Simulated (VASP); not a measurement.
# LuP (Fm-3m) in VASP: relaxation of cell and atoms with PBEsol

Aim: the relaxation of cell and atoms of LuP with PBEsol.

All numbers are computed with VASP 6.6.1; they aren't measurements. Logs are shortened: lines on timing, memory, paths and dates and some standing lists are left out, and cuts for length are marked.

## Step 1: The cell of the first run

Symmetry: Fm-3m, No. 225, cubic system. Conventional cell: a = 5.524 Å, b = 5.524 Å, c = 5.524 Å, α = 90.00°, β = 90.00°, γ = 90.00°. Within 3.6 Å of Lu (site symmetry m-3m) lie 6 P at 2.76 Å. Within 3.6 Å of P (site symmetry m-3m) lie 6 Lu at 2.76 Å.

## Step 2: Relaxation of cell and atoms, PBEsol

Input file INCAR:

```
  ALGO = Normal
  EDIFF = 1E-6
  EDIFFG = -0.002
  ENCUT = 600
  GGA = PS
  IBRION = 2
  ISIF = 3
  ISMEAR = -1
  LASPH = True
  LCHARG = False
  LREAL = False
  LWAVE = False
  NELM = 80
  NSW = 100
  PREC = Accurate
  SIGMA = 0.05
```

Input file KPOINTS:

```
k-points
0
Gamma
  16 16 16
```

Input file POSCAR:

```
LuP
1.0
    0.0000000000      2.7618574834      2.7618574834
    2.7618574834      0.0000000000      2.7618574834
    2.7618574834      2.7618574834      0.0000000000
Lu P
1 1
Direct
    0.0000000000      0.0000000000      0.0000000000
    0.5000000000      0.5000000000      0.5000000000
```

Potentials or basis: VASP PAW PBE potentials, release 64 (Lu, P).

The run is started by

```
$ cat potpaw_PBE.64/Lu/POTCAR potpaw_PBE.64/P/POTCAR > POTCAR
$ mpirun -np 1 vasp_std > vasp.out
```

OUTCAR:

```text
EDIFF = 1E-6
   EDIFFG = -0.002
   ENCUT = 600
   GGA = PS
   IBRION = 2
   ISIF = 3
   ISMEAR = -1
   LASPH = True
   LREAL = False
   NELM = 80
   NSW = 100
   PREC = Accurate

 ion  position               nearest neighbor table
   1  0.000  0.000  0.000-   2 2.76   2 2.76   2 2.76   2 2.76   2 2.76   2 2.76
   2  0.500  0.500  0.500-   1 2.76   1 2.76   1 2.76   1 2.76   1 2.76   1 2.76

  LATTYP: Found a face centered cubic cell.
 ALAT       =     5.5237149668

  Lattice vectors:

 A1 = (   0.0000000000,   2.7618574834,   2.7618574834)
 A2 = (   2.7618574834,   0.0000000000,   2.7618574834)
 A3 = (   2.7618574834,   2.7618574834,   0.0000000000)

Analysis of symmetry for initial positions (statically):
=====================================================================
 Subroutine PRICEL returns:
 Original cell was already a primitive cell.

 Routine SETGRP: Setting up the symmetry group for a
 face centered cubic supercell.

 Subroutine GETGRP returns: Found 48 space group operations
 (whereof 48 operations were pure point group operations)
 out of a pool of 48 trial point group operations.

The static configuration has the point symmetry O_h .

Analysis of symmetry for dynamics (positions and initial velocities):
=====================================================================
 Subroutine PRICEL returns:
 Original cell was already a primitive cell.

 Routine SETGRP: Setting up the symmetry group for a
 face centered cubic supercell.

 Subroutine GETGRP returns: Found 48 space group operations
 (whereof 48 operations were pure point group operations)
 out of a pool of 48 trial point group operations.

The dynamic configuration has the point symmetry O_h .

 Subroutine INISYM returns: Found 48 space group operations
 (whereof 48 operations are pure point group operations),
 and found     1 'primitive' translations

----------------------------------------------------------------------------------------

                                     Primitive cell

  volume of cell :      42.1341

  direct lattice vectors                    reciprocal lattice vectors
     0.000000000  2.761857483  2.761857483    -0.181037582  0.181037582  0.181037582
     2.761857483  0.000000000  2.761857483     0.181037582 -0.181037582  0.181037582
     2.761857483  2.761857483  0.000000000     0.181037582  0.181037582 -0.181037582

  length of vectors
     3.905856310  3.905856310  3.905856310     0.313566290  0.313566290  0.313566290

  position of ions in fractional coordinates (direct lattice)
     0.000000000  0.000000000  0.000000000
     0.500000000  0.500000000  0.500000000

  ion indices of the primitive-cell ions
   primitive index   ion index
                 1           1
                 2           2

----------------------------------------------------------------------------------------

 KPOINTS: k-points

Automatic generation of k-mesh.
 Grid dimensions read from file:
 generate k-points for:   16   16   16

 Generating k-lattice:

  Cartesian coordinates                     Fractional coordinates (reciprocal lattice)
    -0.011314849  0.011314849  0.011314849     0.062500000  0.000000000  0.000000000
     0.011314849 -0.011314849  0.011314849     0.000000000  0.062500000  0.000000000
     0.011314849  0.011314849 -0.011314849     0.000000000  0.000000000  0.062500000

  Length of vectors
     0.019597893  0.019597893  0.019597893

  Shift w.r.t. Gamma in fractional coordinates (k-lattice)
     0.000000000  0.000000000  0.000000000

 Subroutine IBZKPT returns following result:
 ===========================================

 Found    145 irreducible k-points:

 Following reciprocal coordinates:
            Coordinates               Weight
  0.000000  0.000000  0.000000      1.000000
  0.062500  0.000000  0.000000      8.000000
  0.125000  0.000000  0.000000      8.000000
  0.187500  0.000000  0.000000      8.000000
  0.250000  0.000000  0.000000      8.000000
  0.312500  0.000000  0.000000      8.000000
[... 16 lines left out ...]
 -0.125000  0.062500  0.000000     24.000000
 -0.062500  0.062500  0.000000     12.000000
 [... further k-points ...]
   k-points           NKPTS =    145   k-points in BZ     NKDIM =    145   number of bands    NBANDS=     19
   number of dos      NEDOS =    301   number of ions     NIONS =      2
   total plane-waves  NPLWV =  32768
   dimension x,y,z NGX =    32 NGY =   32 NGZ =   32
   dimension x,y,z NGXF=    64 NGYF=   64 NGZF=   64
   ions per type =               1   1
   NGX,Y,Z   is equivalent  to a cutoff of  13.62, 13.62, 13.62 a.u.
   NGXF,Y,Z  is equivalent  to a cutoff of  27.24, 27.24, 27.24 a.u.
 SYSTEM =  unknown system
   PREC   = accura    normal or accurate (medium, high low for compatibility)
   ISTART =      0    job   : 0-new  1-cont  2-samecut
   ICHARG =      2    charge: 1-file 2-atom 10-const
   ISPIN  =      1    spin polarized calculation?
   LNONCOLLINEAR =      F non collinear calculations
   LSORBIT =      F    spin-orbit coupling
   LASPH  =      T    aspherical Exc in radial PAW
   ENCUT  =  600.0 eV  44.10 Ry    6.64 a.u.   7.80  7.80  7.80*2*pi/ulx,y,z
   NELM   =     80;   NELMIN=  2; NELMDL= -5     # of ELM steps
   EDIFF  = 0.1E-05   stopping-criterion for ELM
   LREAL  =      F    real-space projection
   EDIFFG = -.2E-02   stopping-criterion for IOM
   NSW    =    100    number of steps for IOM
   IBRION =      2    ionic relax: 0-MD 1-quasi-New 2-CG
   NFREE  =      1    steps in history (QN), initial steepest desc. (CG)
   ISIF   =      3    stress and relaxation
   ISYM   =      2    0-nonsym 1-usesym 2-fastsym
   POTIM  = 0.5000    time-step for ionic-motion
   TEBEG  =    0.0;   TEEND  =   0.0 temperature during run
   PSTRESS=    0.0 pullay stress
   NELECT =      30.0000    total number of electrons
   NUPDOWN=      -1.0000    fix difference up-down
   EMIN   =  10.00;   EMAX   =-10.00  energy-range for DOS
   EFERMI =   0.00;   METHOD = LEGACY
   ISMEAR =    -1;   SIGMA  =   0.05  broadening in eV -4-tet -1-fermi 0-gaus
   EFERMI_NEDOS =   21; number of points for ismear=-14 and -15
   IALGO  =     38    algorithm
   IMIX   =      4    mixing-type and parameters
     AMIX     =   0.40;   BMIX     =  1.00
     AMIX_MAG =   1.60;   BMIX_MAG =  1.00
  volume/ion in A,a.u.               =      21.07       142.17
  Fermi-wavevector in a.u.,A,eV,Ry     =   1.461854  2.762503 29.075881  2.137017
  Thomas-Fermi vector in A             =   2.578136
   LORBIT       =      0    0 simple, 1 ext, 2 COOP (PROOUT), +10 PAW based schemes
   GGA     = PS    functional components
   LHFCALC =     F    Hartree Fock is set to
   AEXX    =    0.0000 exact exchange contribution
   IVDW    =     0    specifies the selected vdW correction
   LEPSILON=     F    determine dielectric tensor
   LRPA    =     F    only Hartree local field effects (RPA)
 conjugate gradient relaxation of ions
 non-spin polarized calculation
  energy-cutoff  :      600.00
  volume of cell :       42.13
 maximum number of plane-waves:      1424
   NGX = 15   NGY = 15   NGZ = 15

--------------------------------------- Ionic step        1  -------------------------------------------

 number of electron      30.0000005 magnetization

 Free energy of the ion-electron system (eV)
  ---------------------------------------------------
  ext. energy  EPLUGINS =         0.00000000
  ---------------------------------------------------
  free energy    TOTEN  =       -13.89676896 eV

  energy without entropy =      -13.89477567  energy(sigma->0) =      -13.89577231

------------------------ aborting loop because EDIFF is reached ----------------------------------------

  FORCE on cell =-STRESS in cart. coord.  units (eV):
  Direction    XX          YY          ZZ          XY          YZ          ZX
  --------------------------------------------------------------------------------------
  -------------------------------------------------------------------------------------
  Total       -0.8685969     -0.8685969     -0.8685969     -0.0000000      0.0000000      0.0000000
  in kB      -33.0289741    -33.0289741    -33.0289741     -0.0000000      0.0000000      0.0000000
  external PRESSURE =     -33.0289741 kB  Pullay stress =       0.0000000 kB
[... 89 lines left out ...]
  FREE ENERGIE OF THE ION-ELECTRON SYSTEM (eV)
  ---------------------------------------------------
  free  energy   TOTEN  =       -13.9132033763 eV

  energy  without entropy=      -13.9111256974  energy(sigma->0) =      -13.91216454

[... ionic steps 4 to 18 ...]

--------------------------------------- Ionic step       19  -------------------------------------------

 number of electron      29.9999998 magnetization

------------------------ aborting loop because EDIFF is reached ----------------------------------------

  FORCE on cell =-STRESS in cart. coord.  units (eV):
  Direction    XX          YY          ZZ          XY          YZ          ZX
  --------------------------------------------------------------------------------------
  -------------------------------------------------------------------------------------
  Total        0.0231638      0.0231638      0.0231638     -0.0000000      0.0000000     -0.0000000
  in kB        0.9148759      0.9148759      0.9148759     -0.0000000      0.0000000     -0.0000000
  external PRESSURE =       0.9148759 kB  Pullay stress =       0.0000000 kB
[... 57 lines left out ...]
  energy  without entropy=      -13.9111231753  energy(sigma->0) =      -13.91216268

--------------------------------------- Ionic step       21  -------------------------------------------

 number of electron      29.9999999 magnetization

 Free energy of the ion-electron system (eV)
  ---------------------------------------------------
  ext. energy  EPLUGINS =         0.00000000
  ---------------------------------------------------
  free energy    TOTEN  =       -13.91320302 eV

  energy without entropy =      -13.91112407  energy(sigma->0) =      -13.91216354

 E-fermi :   4.2465     XC(G=0): -11.2809

 val. band max:        4.2044062616   @ k =   0.1250   0.1250   0.0000
 cond. band min:       4.2545513662   @ k =   0.1250   0.0625   0.0000
 fundamental gap:      0.0501451046
 Fermi energy:         4.2465001906

 k-point     1 :       0.0000    0.0000    0.0000
  band No.  band energies     occupation
      1     -51.2717      2.00000
      2     -21.9003      2.00000
      3     -21.9003      2.00000
      4     -21.9003      2.00000
      5      -6.9678      2.00000
      6      -0.1467      2.00000
[... 11 lines left out ...]
     18       5.8031      0.00000
     19       6.7044      0.00000
[... 489 lines left out ...]
      3     -21.9059      2.00000
      4     -21.9011      2.00000
      5      -6.8115      2.00000
      6      -0.1528      2.00000
[... 11 lines left out ...]
     18       6.3233      0.00000
     19       7.0950      0.00000

 [... further k-points ...]

------------------------ aborting loop because EDIFF is reached ----------------------------------------

  FORCE on cell =-STRESS in cart. coord.  units (eV):
  Direction    XX          YY          ZZ          XY          YZ          ZX
  --------------------------------------------------------------------------------------
  -------------------------------------------------------------------------------------
  Total        0.0009912      0.0009912      0.0009912      0.0000000      0.0000000      0.0000000
  in kB        0.0391386      0.0391386      0.0391386      0.0000000      0.0000000      0.0000000
  external PRESSURE =       0.0391386 kB  Pullay stress =       0.0000000 kB
[... 17 lines left out ...]
  FREE ENERGIE OF THE ION-ELECTRON SYSTEM (eV)
  ---------------------------------------------------
  free  energy   TOTEN  =       -13.9132030194 eV

  energy  without entropy=      -13.9111240673  energy(sigma->0) =      -13.91216354

 reached required accuracy - stopping structural energy minimisation
```

Wall time 8.6 min (1 thread of Intel Xeon Platinum 8559C (Emerald Rapids), shared host); peak memory 0.31 GiB.

What came out:

```
Free energy                           : -13.9132 eV
Relaxed volume                        : 20.29 Å³/atom
Relaxed cell                          : a = 3.857 Å, b = 3.857 Å, c = 3.857 Å, α = 60.00°, β = 60.00°, γ = 60.00°
Space group after relaxing (to 0.1 Å) : Fm-3m (No. 225)
Energy gained by relaxing             : 8.2 meV/atom
Ionic steps                           : 21
Pressure after relaxing               : 0.0 GPa
Band gap on the k mesh                : zero (bands 15 and 16 overlap by 1.40 eV)
```

Step by step:
```tsv
step	energy change (eV)	largest force (eV/Å)	pressure (GPa)	volume (Å³)
1	0.0000	0.0000	-3.30	42.13
2	-0.0082	0.0000	2.51	39.54
3	-0.0164	0.0000	0.04	40.59
4	-0.0164	0.0000	-0.07	40.62
5	-0.0164	0.0000	0.02	40.62
6	-0.0164	0.0000	-0.11	40.62
7	-0.0164	0.0000	-0.08	40.62
8	-0.0164	0.0000	-0.08	40.62
9	-0.0164	0.0000	-0.08	40.62
10	-0.0164	0.0000	-0.08	40.62
11	-0.0164	0.0000	-0.07	40.62
12	-0.0164	0.0000	-0.06	40.62
13	-0.0164	0.0000	-0.03	40.62
14	-0.0164	0.0000	-0.02	40.62
15	-0.0164	0.0000	-0.14	40.61
16	-0.0164	0.0000	-0.06	40.60
17	-0.0164	0.0000	-0.03	40.58
18	-0.0164	0.0000	0.07	40.53
19	-0.0164	0.0000	0.09	40.57
20	-0.0164	0.0000	0.16	40.57
21	-0.0164	0.0000	0.00	40.58
```

Final structure:
```
Lu P
1.0
     0.00000    2.72740    2.72740
     2.72740    0.00000    2.72740
     2.72740    2.72740    0.00000
Lu P
1 1
Direct
  0.00000 0.00000 0.00000
  0.50000 0.50000 0.50000
```

Levels at points of the mesh, in eV from the Fermi level:
```tsv
k point	band 11	band 12	band 13	band 14	band 15	band 16	band 17	band 18	band 19
(0.00, 0.00, 0.00)	-4.27	-4.27	0.70	0.70	0.70	1.56	1.56	1.56	2.46
(0.50, 0.00, 0.00)	-4.29	-4.27	-4.26	-2.19	-2.19	4.11	4.87	4.87	4.95
(0.50, 0.50, 0.00)	-4.29	-4.29	-3.15	-0.71	-0.70	-0.70	3.45	3.81	5.90
```

Caveat: the PAW data sets were made with another functional, which shifts forces and pressure a little; spin-orbit coupling is left out, which moves the levels of the heavy elements.

The gap in the log of VASP goes by the Fermi energy; the results here count the filled bands.